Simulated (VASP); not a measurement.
# LaP (Fm-3m) in VASP: notebook

The runs below take LaP through single point, relaxation of cell and atoms, with PBEsol.

Program: VASP 6.6.1. These are calculated values, not measurements. Logs are shortened: lines on timing, memory, paths and dates and some standing lists are left out, and cuts for length are marked.

**1. The cell of the first run**

It takes space group Fm-3m (No. 225, cubic). Conventional cell: a = 5.978 Å, b = 5.978 Å, c = 5.978 Å, α = 90.00°, β = 90.00°, γ = 90.00°. Within 3.9 Å of La (site symmetry m-3m) lie 6 P at 2.99 Å. Within 3.9 Å of P (site symmetry m-3m) lie 6 La at 2.99 Å.

**2. Single point, PBEsol**

INCAR

```
PREC = Accurate
ENCUT = 520
EDIFF = 1E-6
ISMEAR = -1
SIGMA = 0.05
LREAL = F
LASPH = T
NELM = 100
ALGO = Normal
ISIF = 2
LWAVE = F
LCHARG = T
GGA = PS
LELF = T
LVHAR = T
NBANDS = 15
```

KPOINTS

```
regular mesh
0
Gamma
  10 10 10
```

POSCAR

```
LaP
1.0
    0.0000000000      2.9892417981      2.9892417981
    2.9892417981      0.0000000000      2.9892417981
    2.9892417981      2.9892417981      0.0000000000
La P
1 1
Direct
    0.0000000000      0.0000000000      0.0000000000
    0.5000000000      0.5000000000      0.5000000000
```

Potentials or basis: VASP PAW PBE potentials, release 64 (La, P).

The run is started by

```console
> cat potpaw_PBE.64/La/POTCAR potpaw_PBE.64/P/POTCAR > POTCAR
> mpirun -np 1 vasp_std > vasp.out
```

OUTCAR:

```text
PREC = Accurate
   ENCUT = 520
   EDIFF = 1E-6
   ISMEAR = -1
   LREAL = F
   LASPH = T
   NELM = 100
   ISIF = 2
   GGA = PS

 ion  position               nearest neighbor table
   1  0.000  0.000  0.000-   2 2.99   2 2.99   2 2.99   2 2.99   2 2.99   2 2.99
   2  0.500  0.500  0.500-   1 2.99   1 2.99   1 2.99   1 2.99   1 2.99   1 2.99

  LATTYP: Found a face centered cubic cell.
 ALAT       =     5.9784835962

  Lattice vectors:

 A1 = (   0.0000000000,   2.9892417981,   2.9892417981)
 A2 = (   2.9892417981,   0.0000000000,   2.9892417981)
 A3 = (   2.9892417981,   2.9892417981,   0.0000000000)

Analysis of symmetry for initial positions (statically):
=====================================================================
 Subroutine PRICEL returns:
 Original cell was already a primitive cell.

 Routine SETGRP: Setting up the symmetry group for a
 face centered cubic supercell.

 Subroutine GETGRP returns: Found 48 space group operations
 (whereof 48 operations were pure point group operations)
 out of a pool of 48 trial point group operations.

The static configuration has the point symmetry O_h .

Analysis of symmetry for dynamics (positions and initial velocities):
=====================================================================
 Subroutine PRICEL returns:
 Original cell was already a primitive cell.

 Routine SETGRP: Setting up the symmetry group for a
 face centered cubic supercell.

 Subroutine GETGRP returns: Found 48 space group operations
 (whereof 48 operations were pure point group operations)
 out of a pool of 48 trial point group operations.

The dynamic configuration has the point symmetry O_h .

 Subroutine INISYM returns: Found 48 space group operations
 (whereof 48 operations are pure point group operations),
 and found     1 'primitive' translations

----------------------------------------------------------------------------------------

                                     Primitive cell

  volume of cell :      53.4211

  direct lattice vectors                    reciprocal lattice vectors
     0.000000000  2.989241798  2.989241798    -0.167266496  0.167266496  0.167266496
     2.989241798  0.000000000  2.989241798     0.167266496 -0.167266496  0.167266496
     2.989241798  2.989241798  0.000000000     0.167266496  0.167266496 -0.167266496

  length of vectors
     4.227426292  4.227426292  4.227426292     0.289714069  0.289714069  0.289714069

  position of ions in fractional coordinates (direct lattice)
     0.000000000  0.000000000  0.000000000
     0.500000000  0.500000000  0.500000000

  ion indices of the primitive-cell ions
   primitive index   ion index
                 1           1
                 2           2

----------------------------------------------------------------------------------------

 KPOINTS: regular mesh

Automatic generation of k-mesh.
 Grid dimensions read from file:
 generate k-points for:   10   10   10

 Generating k-lattice:

  Cartesian coordinates                     Fractional coordinates (reciprocal lattice)
    -0.016726650  0.016726650  0.016726650     0.100000000  0.000000000  0.000000000
     0.016726650 -0.016726650  0.016726650     0.000000000  0.100000000  0.000000000
     0.016726650  0.016726650 -0.016726650     0.000000000  0.000000000  0.100000000

  Length of vectors
     0.028971407  0.028971407  0.028971407

  Shift w.r.t. Gamma in fractional coordinates (k-lattice)
     0.000000000  0.000000000  0.000000000

 Subroutine IBZKPT returns following result:
 ===========================================

 Found     47 irreducible k-points:

 Following reciprocal coordinates:
            Coordinates               Weight
  0.000000  0.000000  0.000000      1.000000
  0.100000  0.000000  0.000000      8.000000
  0.200000  0.000000  0.000000      8.000000
  0.300000  0.000000  0.000000      8.000000
  0.400000  0.000000  0.000000      8.000000
  0.500000  0.000000  0.000000      4.000000
[... 16 lines left out ...]
  0.300000  0.300000  0.000000      6.000000
  0.400000  0.300000  0.000000     24.000000
 [... further k-points ...]
   k-points           NKPTS =     47   k-points in BZ     NKDIM =     47   number of bands    NBANDS=     15
   number of dos      NEDOS =    301   number of ions     NIONS =      2
   total plane-waves  NPLWV =  32768
   dimension x,y,z NGX =    32 NGY =   32 NGZ =   32
   dimension x,y,z NGXF=    64 NGYF=   64 NGZF=   64
   ions per type =               1   1
   NGX,Y,Z   is equivalent  to a cutoff of  12.58, 12.58, 12.58 a.u.
   NGXF,Y,Z  is equivalent  to a cutoff of  25.17, 25.17, 25.17 a.u.
 SYSTEM =  unknown system
   PREC   = accura    normal or accurate (medium, high low for compatibility)
   ISTART =      0    job   : 0-new  1-cont  2-samecut
   ICHARG =      2    charge: 1-file 2-atom 10-const
   ISPIN  =      1    spin polarized calculation?
   LNONCOLLINEAR =      F non collinear calculations
   LSORBIT =      F    spin-orbit coupling
   LASPH  =      T    aspherical Exc in radial PAW
   ENCUT  =  520.0 eV  38.22 Ry    6.18 a.u.   7.86  7.86  7.86*2*pi/ulx,y,z
   NELM   =    100;   NELMIN=  2; NELMDL= -5     # of ELM steps
   EDIFF  = 0.1E-05   stopping-criterion for ELM
   LREAL  =      F    real-space projection
   EDIFFG = 0.1E-04   stopping-criterion for IOM
   NSW    =      0    number of steps for IOM
   IBRION =     -1    ionic relax: 0-MD 1-quasi-New 2-CG
   NFREE  =      0    steps in history (QN), initial steepest desc. (CG)
   ISIF   =      2    stress and relaxation
   ISYM   =      2    0-nonsym 1-usesym 2-fastsym
   POTIM  = 0.5000    time-step for ionic-motion
   TEBEG  =    0.0;   TEEND  =   0.0 temperature during run
   PSTRESS=    0.0 pullay stress
   NELECT =      16.0000    total number of electrons
   NUPDOWN=      -1.0000    fix difference up-down
   EMIN   =  10.00;   EMAX   =-10.00  energy-range for DOS
   EFERMI =   0.00;   METHOD = LEGACY
   ISMEAR =    -1;   SIGMA  =   0.05  broadening in eV -4-tet -1-fermi 0-gaus
   EFERMI_NEDOS =   21; number of points for ismear=-14 and -15
   IALGO  =     38    algorithm
   IMIX   =      4    mixing-type and parameters
     AMIX     =   0.40;   BMIX     =  1.00
     AMIX_MAG =   1.60;   BMIX_MAG =  1.00
  volume/ion in A,a.u.               =      26.71       180.25
  Fermi-wavevector in a.u.,A,eV,Ry     =   1.095327  2.069868 16.323470  1.199741
  Thomas-Fermi vector in A             =   2.231648
   LORBIT       =      0    0 simple, 1 ext, 2 COOP (PROOUT), +10 PAW based schemes
   GGA     = PS    functional components
   LHFCALC =     F    Hartree Fock is set to
   AEXX    =    0.0000 exact exchange contribution
   IVDW    =     0    specifies the selected vdW correction
   LEPSILON=     F    determine dielectric tensor
   LRPA    =     F    only Hartree local field effects (RPA)
 non-spin polarized calculation
  energy-cutoff  :      520.00
  volume of cell :       53.42
 maximum number of plane-waves:      1459
   NGX = 15   NGY = 15   NGZ = 15

 number of electron      16.0000000 magnetization

 Free energy of the ion-electron system (eV)
  ---------------------------------------------------
  ext. energy  EPLUGINS =         0.00000000
  ---------------------------------------------------
  free energy    TOTEN  =       -14.22788697 eV

  energy without entropy =      -14.22590606  energy(sigma->0) =      -14.22689652

 E-fermi :   6.5764     XC(G=0):  -9.9502

 val. band max:        6.5302266297   @ k =   0.1000   0.1000   0.0000
 cond. band min:       6.6858849468   @ k =   0.0000   0.0000   0.0000
 fundamental gap:      0.1556583171
 Fermi energy:         6.5763834010

 k-point     1 :       0.0000    0.0000    0.0000
  band No.  band energies     occupation
      1     -25.0593      2.00000
      2      -8.5804      2.00000
      3      -8.5804      2.00000
      4      -8.5804      2.00000
      5      -2.6381      2.00000
      6       6.6859      0.20130
      7       6.6859      0.20130
      8       6.6859      0.20130
      9       8.3044      0.00000
     10       8.3044      0.00000
     11       8.3044      0.00000
     12       9.2090      0.00000
     13       9.2090      0.00000
     14       9.3619      0.00000
     15       9.9948      0.00000

 k-point     2 :       0.1000    0.0000    0.0000
  band No.  band energies     occupation
      1     -25.0540      2.00000
      2      -8.6650      2.00000
      3      -8.5859      2.00000
      4      -8.5859      2.00000
      5      -2.4912      2.00000
      6       6.1994      1.99894
      7       6.3704      1.96803
      8       6.3704      1.96803
      9       8.3256      0.00000
     10       8.4547      0.00000
     11       8.4547      0.00000
     12       9.4364      0.00000
     13       9.4364      0.00000
     14       9.5115      0.00000
     15       9.9965      0.00000

 k-point     3 :       0.2000    0.0000    0.0000
  band No.  band energies     occupation
      1     -25.0402      2.00000
      2      -8.8731      2.00000
      3      -8.6001      2.00000
      4      -8.6001      2.00000
      5      -2.1083      2.00000
      6       5.2570      2.00000
      7       5.7911      2.00000
      8       5.7911      2.00000
      9       8.4006      0.00000
     10       8.8166      0.00000
     11       8.8166      0.00000
     12       9.6911      0.00000
     13       9.6911      0.00000
     14       9.7366      0.00000
     15       9.9997      0.00000
[... 343 lines left out ...]
 k-point    23 :       0.3000    0.3000    0.0000
  band No.  band energies     occupation
      1     -25.0116      2.00000
      2      -9.0097      2.00000
      3      -8.7252      2.00000
      4      -8.7252      2.00000
      5      -1.9871      2.00000
      6       4.5958      2.00000
      7       6.3447      1.98076
      8       6.3447      1.98076
      9       6.8294      0.01260
     10       9.5647      0.00000
     11       9.6512      0.00000
     12       9.6512      0.00000
     13       9.6909      0.00000
     14       9.8509      0.00000
     15      10.2231      0.00000

 k-point    24 :       0.4000    0.3000    0.0000
  band No.  band energies     occupation
      1     -25.0008      2.00000
      2      -9.0820      2.00000
      3      -8.7691      2.00000
      4      -8.7474      2.00000
      5      -1.9730      2.00000
      6       4.8091      2.00000
      7       5.9340      1.99999
      8       6.1833      1.99923
      9       7.0705      0.00010
     10       9.6315      0.00000
     11       9.6768      0.00000
     12       9.7293      0.00000
     13       9.7380      0.00000
     14       9.8890      0.00000
     15      10.0868      0.00000

 [... further k-points ...]
[... 5 lines left out ...]
  --------------------------------------------------------------------------------------
  -------------------------------------------------------------------------------------
  Total       -0.0234425     -0.0234425     -0.0234425      0.0000000      0.0000000     -0.0000000
  in kB       -0.7030754     -0.7030754     -0.7030754      0.0000000      0.0000000     -0.0000000
  external PRESSURE =      -0.7030754 kB  Pullay stress =       0.0000000 kB

 VOLUME and BASIS-vectors are now :
 -----------------------------------------------------------------------------
  energy-cutoff  :      520.00
  volume of cell :       53.42
      direct lattice vectors                 reciprocal lattice vectors
     0.000000000  2.989241798  2.989241798    -0.167266496  0.167266496  0.167266496
     2.989241798  0.000000000  2.989241798     0.167266496 -0.167266496  0.167266496
     2.989241798  2.989241798  0.000000000     0.167266496  0.167266496 -0.167266496

 POSITION                                       TOTAL-FORCE (eV/Angst)
 -----------------------------------------------------------------------------------
      0.00000      0.00000      0.00000        -0.000000      0.000000      0.000000
      2.98924      2.98924      2.98924         0.000000     -0.000000     -0.000000
 -----------------------------------------------------------------------------------
    total drift:                                0.000000     -0.000000     -0.000000

  FREE ENERGIE OF THE ION-ELECTRON SYSTEM (eV)
  ---------------------------------------------------
  free  energy   TOTEN  =       -14.2278869750 eV

  energy  without entropy=      -14.2259060632  energy(sigma->0) =      -14.22689652
```

Run time: 34 s. Hardware: 1 thread of Intel Xeon Platinum 8488C (Sapphire Rapids), shared host; peak memory 0.21 GiB.

Results:

```yaml
Free_energy: -14.2279 eV
Pressure: -0.1 GPa
Band_gap_on_the_k_mesh: zero (bands 8 and 9 overlap by 0.21 eV)
```

Caveat: the PAW data sets were made with another functional, which shifts forces and pressure a little; spin-orbit coupling is left out, which moves the levels of the heavy elements.

**3. Relaxation of cell and atoms, PBEsol**

This run uses another cell than the first one, of 27.34 Å³/atom.

INCAR

```
ALGO = Normal
EDIFF = 1E-7
EDIFFG = -0.002
ENCUT = 600
GGA = PS
IBRION = 2
ISIF = 3
ISMEAR = -1
LASPH = T
LCHARG = F
LREAL = F
LWAVE = F
NELM = 60
NSW = 100
PREC = Accurate
SIGMA = 0.05
```

KPOINTS

```
k-points
0
Gamma
  10 10 10
```

POSCAR

```
LaP
1.0
    0.0000000000      3.0125000000      3.0125000000
    3.0125000000      0.0000000000      3.0125000000
    3.0125000000      3.0125000000      0.0000000000
La P
1 1
Direct
    0.0000000000      0.0000000000      0.0000000000
    0.5000000000      0.5000000000      0.5000000000
```

Potentials or basis: VASP PAW PBE potentials, release 64 (La, P).

The run is started by

```console
> cat potpaw_PBE.64/La/POTCAR potpaw_PBE.64/P/POTCAR > POTCAR
> mpirun -np 1 vasp_std > vasp.out
```

Wall time 1.8 min (1 thread of Intel Xeon Platinum 8488C (Sapphire Rapids), shared host); peak memory 0.25 GiB.

Results (log left out):

```
Free energy                           : -14.2284 eV
Relaxed volume                        : 26.69 Å³/atom
Relaxed cell                          : a = 4.227 Å, b = 4.227 Å, c = 4.227 Å, α = 60.00°, β = 60.00°, γ = 60.00°
Space group after relaxing (to 0.1 Å) : Fm-3m (No. 225)
Energy gained by relaxing             : 3.7 meV/atom
Ionic steps                           : 3
Pressure after relaxing               : 0.0 GPa
Band gap on the k mesh                : zero (bands 8 and 9 overlap by 0.21 eV)
```

Step by step:
| step | energy change (eV) | largest force (eV/Å) | pressure (GPa) | volume (Å³) |
| --- | --- | --- | --- | --- |
| 1 | 0.0000 | 0.0000 | -1.78 | 54.68 |
| 2 | -0.0019 | 0.0000 | 1.65 | 52.31 |
| 3 | -0.0073 | 0.0000 | 0.00 | 53.39 |

Final structure:
```cif
data_structure
_symmetry_space_group_name_H-M 'P 1'
_symmetry_Int_Tables_number 1
_cell_length_a 4.2265
_cell_length_b 4.2265
_cell_length_c 4.2265
_cell_angle_alpha 60.000
_cell_angle_beta 60.000
_cell_angle_gamma 60.000
_cell_volume 53.39
loop_
_atom_site_label
_atom_site_type_symbol
_atom_site_fract_x
_atom_site_fract_y
_atom_site_fract_z
_atom_site_occupancy
La1 La 0.00000 0.00000 0.00000 1
P1 P 0.50000 0.50000 0.50000 1
```

Levels at points of the mesh, in eV from the Fermi level:
```tsv
k point	band 6	band 7	band 8	band 9	band 10	band 11
(0.00, 0.00, 0.00)	0.11	0.11	0.11	1.73	1.73	1.73
(0.50, 0.00, 0.00)	-3.15	-1.73	-1.73	2.59	2.95	2.95
(0.50, 0.50, 0.00)	-0.86	-0.22	-0.09	-0.09	3.11	3.15
```

Caveat: the PAW data sets were made with another functional, which shifts forces and pressure a little; spin-orbit coupling is left out, which moves the levels of the heavy elements.
